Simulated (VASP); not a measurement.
# RbLuS2 (R-3m) in VASP: a series of runs

The runs below take RbLuS2 through single point, with PBEsol.

Program: VASP 6.6.1. These are calculated values, not measurements. Logs are shortened: lines on timing, memory, paths and dates and some standing lists are left out, and cuts for length are marked.

## (1) The cell of the first run

Symmetry: R-3m, No. 166, trigonal system. Conventional cell: a = 3.991 Å, b = 3.991 Å, c = 23.066 Å, α = 90.00°, β = 90.00°, γ = 120.00°. Rb (site symmetry -3m) has 6 S at 3.31 Å and 6 Rb at 3.99 Å and 6 Lu at 4.48 Å within 4.5 Å. Within 3.6 Å of Lu (site symmetry -3m) lie 6 S at 2.73 Å. Within 3.8 Å of S (site symmetry 3m) lie 3 Lu at 2.73 Å and 3 Rb at 3.31 Å and 3 S at 3.73 Å.

## (2) Single point, PBEsol (zz strain of +1 %)

The input, INCAR:

```
SYSTEM = RbLuS2
  ALGO = Normal
  EDIFF = 1E-7
  ENCUT = 520
  GGA = PS
  ISIF = 2
  ISMEAR = -1
  LASPH = .True.
  LCHARG = .False.
  LREAL = .False.
  LWAVE = .False.
  NBANDS = 31
  NELM = 80
  PREC = Accurate
  SIGMA = 0.01
```

The input, KPOINTS:

```
k-points
0
Gamma
  9 9 9
  0 0 0
```

The input, POSCAR:

```
RbLuS2
1.0
    1.9954984008      1.1521015389      7.6887967000
   -1.9954984008      1.1521015389      7.6887967000
    0.0000000000     -2.3042030777      7.6887967000
Rb Lu S
1 1 2
Direct
    0.0000000000      0.0000000000      0.0000000000
    0.5000000000      0.5000000000      0.5000000000
    0.2303000000      0.2303000000      0.2303000000
    0.7697000000      0.7697000000      0.7697000000
```

Potentials or basis: VASP PAW PBE potentials, release 64 (Rb_sv, Lu, S).

Launch:

```sh
$ cat potpaw_PBE.64/Rb_sv/POTCAR potpaw_PBE.64/Lu/POTCAR potpaw_PBE.64/S/POTCAR > POTCAR
$ mpirun -np 1 vasp_std > vasp.out
```

OUTCAR:

```text
SYSTEM = RbLuS2
   EDIFF = 1E-7
   ENCUT = 520
   GGA = PS
   ISIF = 2
   ISMEAR = -1
   LASPH = .True.
   LREAL = .False.
   NELM = 80
   PREC = Accurate

 ion  position               nearest neighbor table
   1  0.000  0.000  0.000-   4 3.31   3 3.31   4 3.31   4 3.31   3 3.31   3 3.31   2 4.48   2 4.48
                             2 4.48   2 4.48   2 4.48   2 4.48
   2  0.500  0.500  0.500-   3 2.73   4 2.73   3 2.73   3 2.73   4 2.73   4 2.73   1 4.48   1 4.48
                             1 4.48   1 4.48   1 4.48   1 4.48
   3  0.230  0.230  0.230-   2 2.73   2 2.73   2 2.73   1 3.31   1 3.31   1 3.31
   4  0.770  0.770  0.770-   2 2.73   2 2.73   2 2.73   1 3.31   1 3.31   1 3.31

  LATTYP: Found a trigonal (rhomboedric) cell.
 ALAT       =     8.0266398024
 COS(alpha) =     0.8763866959

  Lattice vectors:

 A1 = (   1.9954984008,   1.1521015389,   7.6887967000)
 A2 = (  -1.9954984008,   1.1521015389,   7.6887967000)
 A3 = (   0.0000000000,  -2.3042030777,   7.6887967000)

Analysis of symmetry for initial positions (statically):
=====================================================================
 Subroutine PRICEL returns:
 Original cell was already a primitive cell.

 Routine SETGRP: Setting up the symmetry group for a
 trigonal (rhombohedral) supercell.

 Subroutine GETGRP returns: Found 12 space group operations
 (whereof 12 operations were pure point group operations)
 out of a pool of 12 trial point group operations.

The static configuration has the point symmetry D_3d.

Analysis of symmetry for dynamics (positions and initial velocities):
=====================================================================
 Subroutine PRICEL returns:
 Original cell was already a primitive cell.

 Routine SETGRP: Setting up the symmetry group for a
 trigonal (rhombohedral) supercell.

 Subroutine GETGRP returns: Found 12 space group operations
 (whereof 12 operations were pure point group operations)
 out of a pool of 12 trial point group operations.

The dynamic configuration has the point symmetry D_3d.

 Subroutine INISYM returns: Found 12 space group operations
 (whereof 12 operations are pure point group operations),
 and found     1 'primitive' translations

----------------------------------------------------------------------------------------

                                     Primitive cell

  volume of cell :     106.0600

[... 91 lines left out ...]
   NELM   =     80;   NELMIN=  2; NELMDL= -5     # of ELM steps
   EDIFF  = 0.1E-06   stopping-criterion for ELM
   LREAL  =      F    real-space projection
   EDIFFG = 0.1E-05   stopping-criterion for IOM
   NSW    =      0    number of steps for IOM
   IBRION =     -1    ionic relax: 0-MD 1-quasi-New 2-CG
   NFREE  =      0    steps in history (QN), initial steepest desc. (CG)
   ISIF   =      2    stress and relaxation
   ISYM   =      2    0-nonsym 1-usesym 2-fastsym
   POTIM  = 0.5000    time-step for ionic-motion
   TEBEG  =    0.0;   TEEND  =   0.0 temperature during run
   PSTRESS=    0.0 pullay stress
   NELECT =      46.0000    total number of electrons
   NUPDOWN=      -1.0000    fix difference up-down
   EMIN   =  10.00;   EMAX   =-10.00  energy-range for DOS
   EFERMI =   0.00;   METHOD = LEGACY
   ISMEAR =    -1;   SIGMA  =   0.01  broadening in eV -4-tet -1-fermi 0-gaus
   EFERMI_NEDOS =   21; number of points for ismear=-14 and -15
   IALGO  =     38    algorithm
   IMIX   =      4    mixing-type and parameters
     AMIX     =   0.40;   BMIX     =  1.00
     AMIX_MAG =   1.60;   BMIX_MAG =  1.00
  volume/ion in A,a.u.               =      26.52       178.93
  Fermi-wavevector in a.u.,A,eV,Ry     =   1.239206  2.341760 20.893536  1.535632
  Thomas-Fermi vector in A             =   2.373699
   LORBIT       =      0    0 simple, 1 ext, 2 COOP (PROOUT), +10 PAW based schemes
   GGA     = PS    functional components
   LHFCALC =     F    Hartree Fock is set to
   AEXX    =    0.0000 exact exchange contribution
   IVDW    =     0    specifies the selected vdW correction
   LEPSILON=     F    determine dielectric tensor
   LRPA    =     F    only Hartree local field effects (RPA)
 non-spin polarized calculation
  energy-cutoff  :      520.00
  volume of cell :      106.06
 maximum number of plane-waves:      2885
   NGX = 29   NGY = 29   NGZ = 29

 number of electron      46.0000005 magnetization

 Free energy of the ion-electron system (eV)
  ---------------------------------------------------
  ext. energy  EPLUGINS =         0.00000000
  ---------------------------------------------------
  free energy    TOTEN  =       -22.08679825 eV

  energy without entropy =      -22.08679825  energy(sigma->0) =      -22.08679825

 E-fermi :   1.8902     XC(G=0):  -9.3659

 val. band max:        1.6417687992   @ k =   0.0000   0.0000   0.0000
 cond. band min:       3.8426771476   @ k =  -0.4444  -0.4444   0.1111
 fundamental gap:      2.2009083484
 Fermi energy:         1.8902485388

 k-point     1 :       0.0000    0.0000    0.0000
  band No.  band energies     occupation
      1     -53.4294      2.00000
      2     -24.3775      2.00000
      3     -24.1458      2.00000
      4     -24.0415      2.00000
      5     -24.0415      2.00000
      6     -10.0130      2.00000
[... 805 lines left out ...]
     30       8.0823      0.00000
     31       8.5476      0.00000

 [... further k-points ...]

------------------------ aborting loop because EDIFF is reached ----------------------------------------

  FORCE on cell =-STRESS in cart. coord.  units (eV):
  Direction    XX          YY          ZZ          XY          YZ          ZX
  --------------------------------------------------------------------------------------
  -------------------------------------------------------------------------------------
  Total       -1.5287234     -1.5287234     -1.7609145      0.0000000     -0.0000000      0.0000000
  in kB      -23.0933923    -23.0933923    -26.6009459      0.0000000     -0.0000000      0.0000000
  external PRESSURE =     -24.2625769 kB  Pullay stress =       0.0000000 kB

 VOLUME and BASIS-vectors are now :
 -----------------------------------------------------------------------------
  energy-cutoff  :      520.00
  volume of cell :      106.06
      direct lattice vectors                 reciprocal lattice vectors
     1.995498401  1.152101539  7.688796700     0.250563969  0.144663175  0.043353121
    -1.995498401  1.152101539  7.688796700    -0.250563969  0.144663175  0.043353121
     0.000000000 -2.304203078  7.688796700     0.000000000 -0.289326350  0.043353121

 POSITION                                       TOTAL-FORCE (eV/Angst)
 -----------------------------------------------------------------------------------
      0.00000      0.00000      0.00000         0.000000      0.000000      0.000000
      0.00000      0.00000     11.53320         0.000000      0.000000      0.000000
      0.00000      0.00000      5.31219         0.000000     -0.000000     -0.235750
      0.00000      0.00000     17.75420         0.000000      0.000000      0.235750
 -----------------------------------------------------------------------------------
    total drift:                               -0.000000      0.000000      0.000000

  FREE ENERGIE OF THE ION-ELECTRON SYSTEM (eV)
  ---------------------------------------------------
  free  energy   TOTEN  =       -22.0867982549 eV

  energy  without entropy=      -22.0867982549  energy(sigma->0) =      -22.08679825
```

OSZICAR:

```text
N       E                     dE             d eps       ncg     rms          rms(c)
DAV:   1     0.322758615409E+03    0.32276E+03   -0.19317E+04  7705   0.388E+03
DAV:   2     0.179167637841E+02   -0.30484E+03   -0.28696E+03  6784   0.626E+02
DAV:   3    -0.201944027569E+02   -0.38111E+02   -0.37509E+02  6899   0.118E+02
DAV:   4    -0.230957709798E+02   -0.29014E+01   -0.28838E+01  8985   0.309E+01
DAV:   5    -0.231972393452E+02   -0.10147E+00   -0.10134E+00  7625   0.414E+00    0.830E+00
DAV:   6    -0.221251857142E+02    0.10721E+01   -0.18874E+00  9013   0.578E+01    0.550E+00
DAV:   7    -0.220966001481E+02    0.28586E-01   -0.18730E+00  6866   0.594E+00    0.275E+00
DAV:   8    -0.220864797282E+02    0.10120E-01   -0.21155E-01  7226   0.502E+00    0.959E-01
DAV:   9    -0.220858798046E+02    0.59992E-03   -0.19767E-02  7824   0.190E+00    0.317E-01
DAV:  10    -0.220862179734E+02   -0.33817E-03   -0.43831E-03  9075   0.509E-01    0.214E-01
DAV:  11    -0.220867787058E+02   -0.56073E-03   -0.98073E-04  6580   0.246E-01    0.836E-02
DAV:  12    -0.220867892180E+02   -0.10512E-04   -0.20042E-04  7168   0.129E-01    0.240E-02
DAV:  13    -0.220868019853E+02   -0.12767E-04   -0.13129E-04  7126   0.869E-02    0.161E-02
DAV:  14    -0.220867983874E+02    0.35979E-05   -0.30713E-05  7470   0.452E-02    0.853E-03
DAV:  15    -0.220867982217E+02    0.16566E-06   -0.81732E-06  7486   0.217E-02    0.364E-03
DAV:  16    -0.220867981500E+02    0.71692E-07   -0.24416E-06  7264   0.126E-02    0.269E-03
DAV:  17    -0.220867982738E+02   -0.12372E-06   -0.11864E-07  4704   0.203E-03    0.483E-04
DAV:  18    -0.220867982549E+02    0.18903E-07   -0.24516E-08  3977   0.127E-03
   1 F= -.22086798E+02 E0= -.22086798E+02  d E =-.403545E-13
```

Wall time 18 min (1 thread of Intel Xeon Platinum 8488C (Sapphire Rapids), shared host); peak memory 0.71 GiB.

What came out:

| Item | Value |
| --- | --- |
| Free energy | -22.0868 eV |
| Pressure | -2.4 GPa |
| Largest force | 0.236 eV/Å |
| Band gap on the k mesh | 2.20 eV (least direct gap 2.97 eV) |

Forces in eV/Å, atoms in the order of the input:
```
Rb   0.000  0.000  0.000
Lu   0.000  0.000  0.000
S    0.000  0.000 -0.236
S    0.000  0.000  0.236
```

Levels at points of the mesh, in eV from the valence-band top:
```tsv
k point	band 21	band 22	band 23	band 24	band 25	band 26
(0.00, 0.00, 0.00)	-0.30	0.00	0.00	2.97	3.55	3.65
```

Caveat: the cell differs from its parent crystal (zz strain of +1 %); the PAW data sets were made with another functional, which shifts forces and pressure a little; spin-orbit coupling is left out, which moves the levels of the heavy elements. A k mesh can miss the band edges.

## (3) Single point, PBEsol (zz strain of +2 %)

The input, INCAR:

```
ALGO     = Normal         # electronic algorithm
EDIFF    = 1E-7           # SCF threshold, eV
ENCUT    = 520            # plane-wave cutoff, eV
GGA      = PS             # functional
ISIF     = 2              # what is computed and relaxed
ISMEAR   = -1             # smearing method
LASPH    = True           # aspherical terms in the spheres
LCHARG   = True           # write CHGCAR
LELF     = True           # ELF
LREAL    = False          # projectors in reciprocal space
LVHAR    = True         
LWAVE    = False          # write WAVECAR
NBANDS   = 31             # bands
NELM     = 80             # most SCF steps
PREC     = Accurate       # precision mode
SIGMA    = 0.01           # smearing width, eV
```

The input, KPOINTS:

```
k-points
0
Gamma
  9 9 9
```

The input, POSCAR:

```
RbLuS2
1.0
    1.9954984008      1.1521015389      7.7649234000
   -1.9954984008      1.1521015389      7.7649234000
    0.0000000000     -2.3042030777      7.7649234000
Rb Lu S
1 1 2
Direct
    0.0000000000      0.0000000000      0.0000000000
    0.5000000000      0.5000000000      0.5000000000
    0.2303000000      0.2303000000      0.2303000000
    0.7697000000      0.7697000000      0.7697000000
```

Potentials or basis: VASP PAW PBE potentials, release 64 (Rb_sv, Lu, S).

Launch:

```sh
$ cat potpaw_PBE.64/Rb_sv/POTCAR potpaw_PBE.64/Lu/POTCAR potpaw_PBE.64/S/POTCAR > POTCAR
$ mpirun -np 1 vasp_std > vasp.out
```

Wall time 13 min (1 thread of Intel Xeon Platinum 8488C (Sapphire Rapids), shared host); peak memory 0.72 GiB.

The run converged. Its results:

* Free energy: -22.0667 eV
* Pressure: -2.9 GPa
* Largest force: 0.294 eV/Å
* Band gap on the k mesh: 2.20 eV (least direct gap 2.87 eV)

Forces in eV/Å, atoms in the order of the input:
```
Rb   0.000  0.000  0.000
Lu   0.000  0.000  0.000
S    0.000  0.000 -0.294
S    0.000  0.000  0.294
```

Stress tensor (GPa, compression positive):
```
-2.56  0.00  0.00
 0.00 -2.56  0.00
 0.00  0.00 -3.55
```

Levels at points of the mesh, in eV from the valence-band top:
```tsv
k point	band 20	band 21	band 22	band 23	band 24	band 25	band 26	band 27
(0.00, 0.00, 0.00)	-1.62	-0.35	0.00	0.00	2.87	3.54	3.66	3.66
```

Caveat: the cell differs from its parent crystal (zz strain of +2 %); the PAW data sets were made with another functional, which shifts forces and pressure a little; spin-orbit coupling is left out, which moves the levels of the heavy elements. A k mesh can miss the band edges.
